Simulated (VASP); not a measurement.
A run of VASP 6.6.1 is set up as follows.

POSCAR

```
Li
1.0
    0.0000000000      2.2098700862      2.2098700862
    2.2098700862      0.0000000000      2.2098700862
    2.2098700862      2.2098700862      0.0000000000
Li
1
Direct
    0.0000000000      0.0000000000      0.0000000000
```

File INCAR.step1:

```
  PREC = Accurate
  ENCUT = 520
  ISMEAR = 0
  SIGMA = 0.1
  LREAL = False
  LASPH = True
  NELM = 100
  NBANDS = 8
  GGA = PE
  ALGO = Normal
  EDIFF = 1E-4
  LWAVE = True
  LCHARG = False
```

INCAR.step2

```
  PREC = Accurate
  ENCUT = 520
  EDIFF = 1E-6
  ISMEAR = 0
  SIGMA = 0.1
  LREAL = False
  LASPH = True
  NELM = 100
  ALGO = Normal
  ISIF = 2
  LWAVE = False
  LCHARG = False
  METAGGA = R2SCAN
  LMIXTAU = True
  NBANDS = 8
  ISTART = 1
```

The input KPOINTS:

```
Automatic mesh
0
Gamma
  16 16 16
```

Potentials or basis: VASP PAW PBE potentials, release 64 (Li_sv).

Launch:

```sh
$ cat potpaw_PBE.64/Li_sv/POTCAR > POTCAR
$ cp INCAR.step1 INCAR
$ mpirun -np 1 vasp_std > vasp.out
$ cp INCAR.step2 INCAR
$ mpirun -np 1 vasp_std > vasp.out
```

Q: What does it give for the band gap on the k mesh?

A: None (metal or under the smearing width).

The r2SCAN single point behind this took 99 s of wall time on one MPI rank of AMD EPYC 9R45 (Zen 5). The host was shared with other jobs.
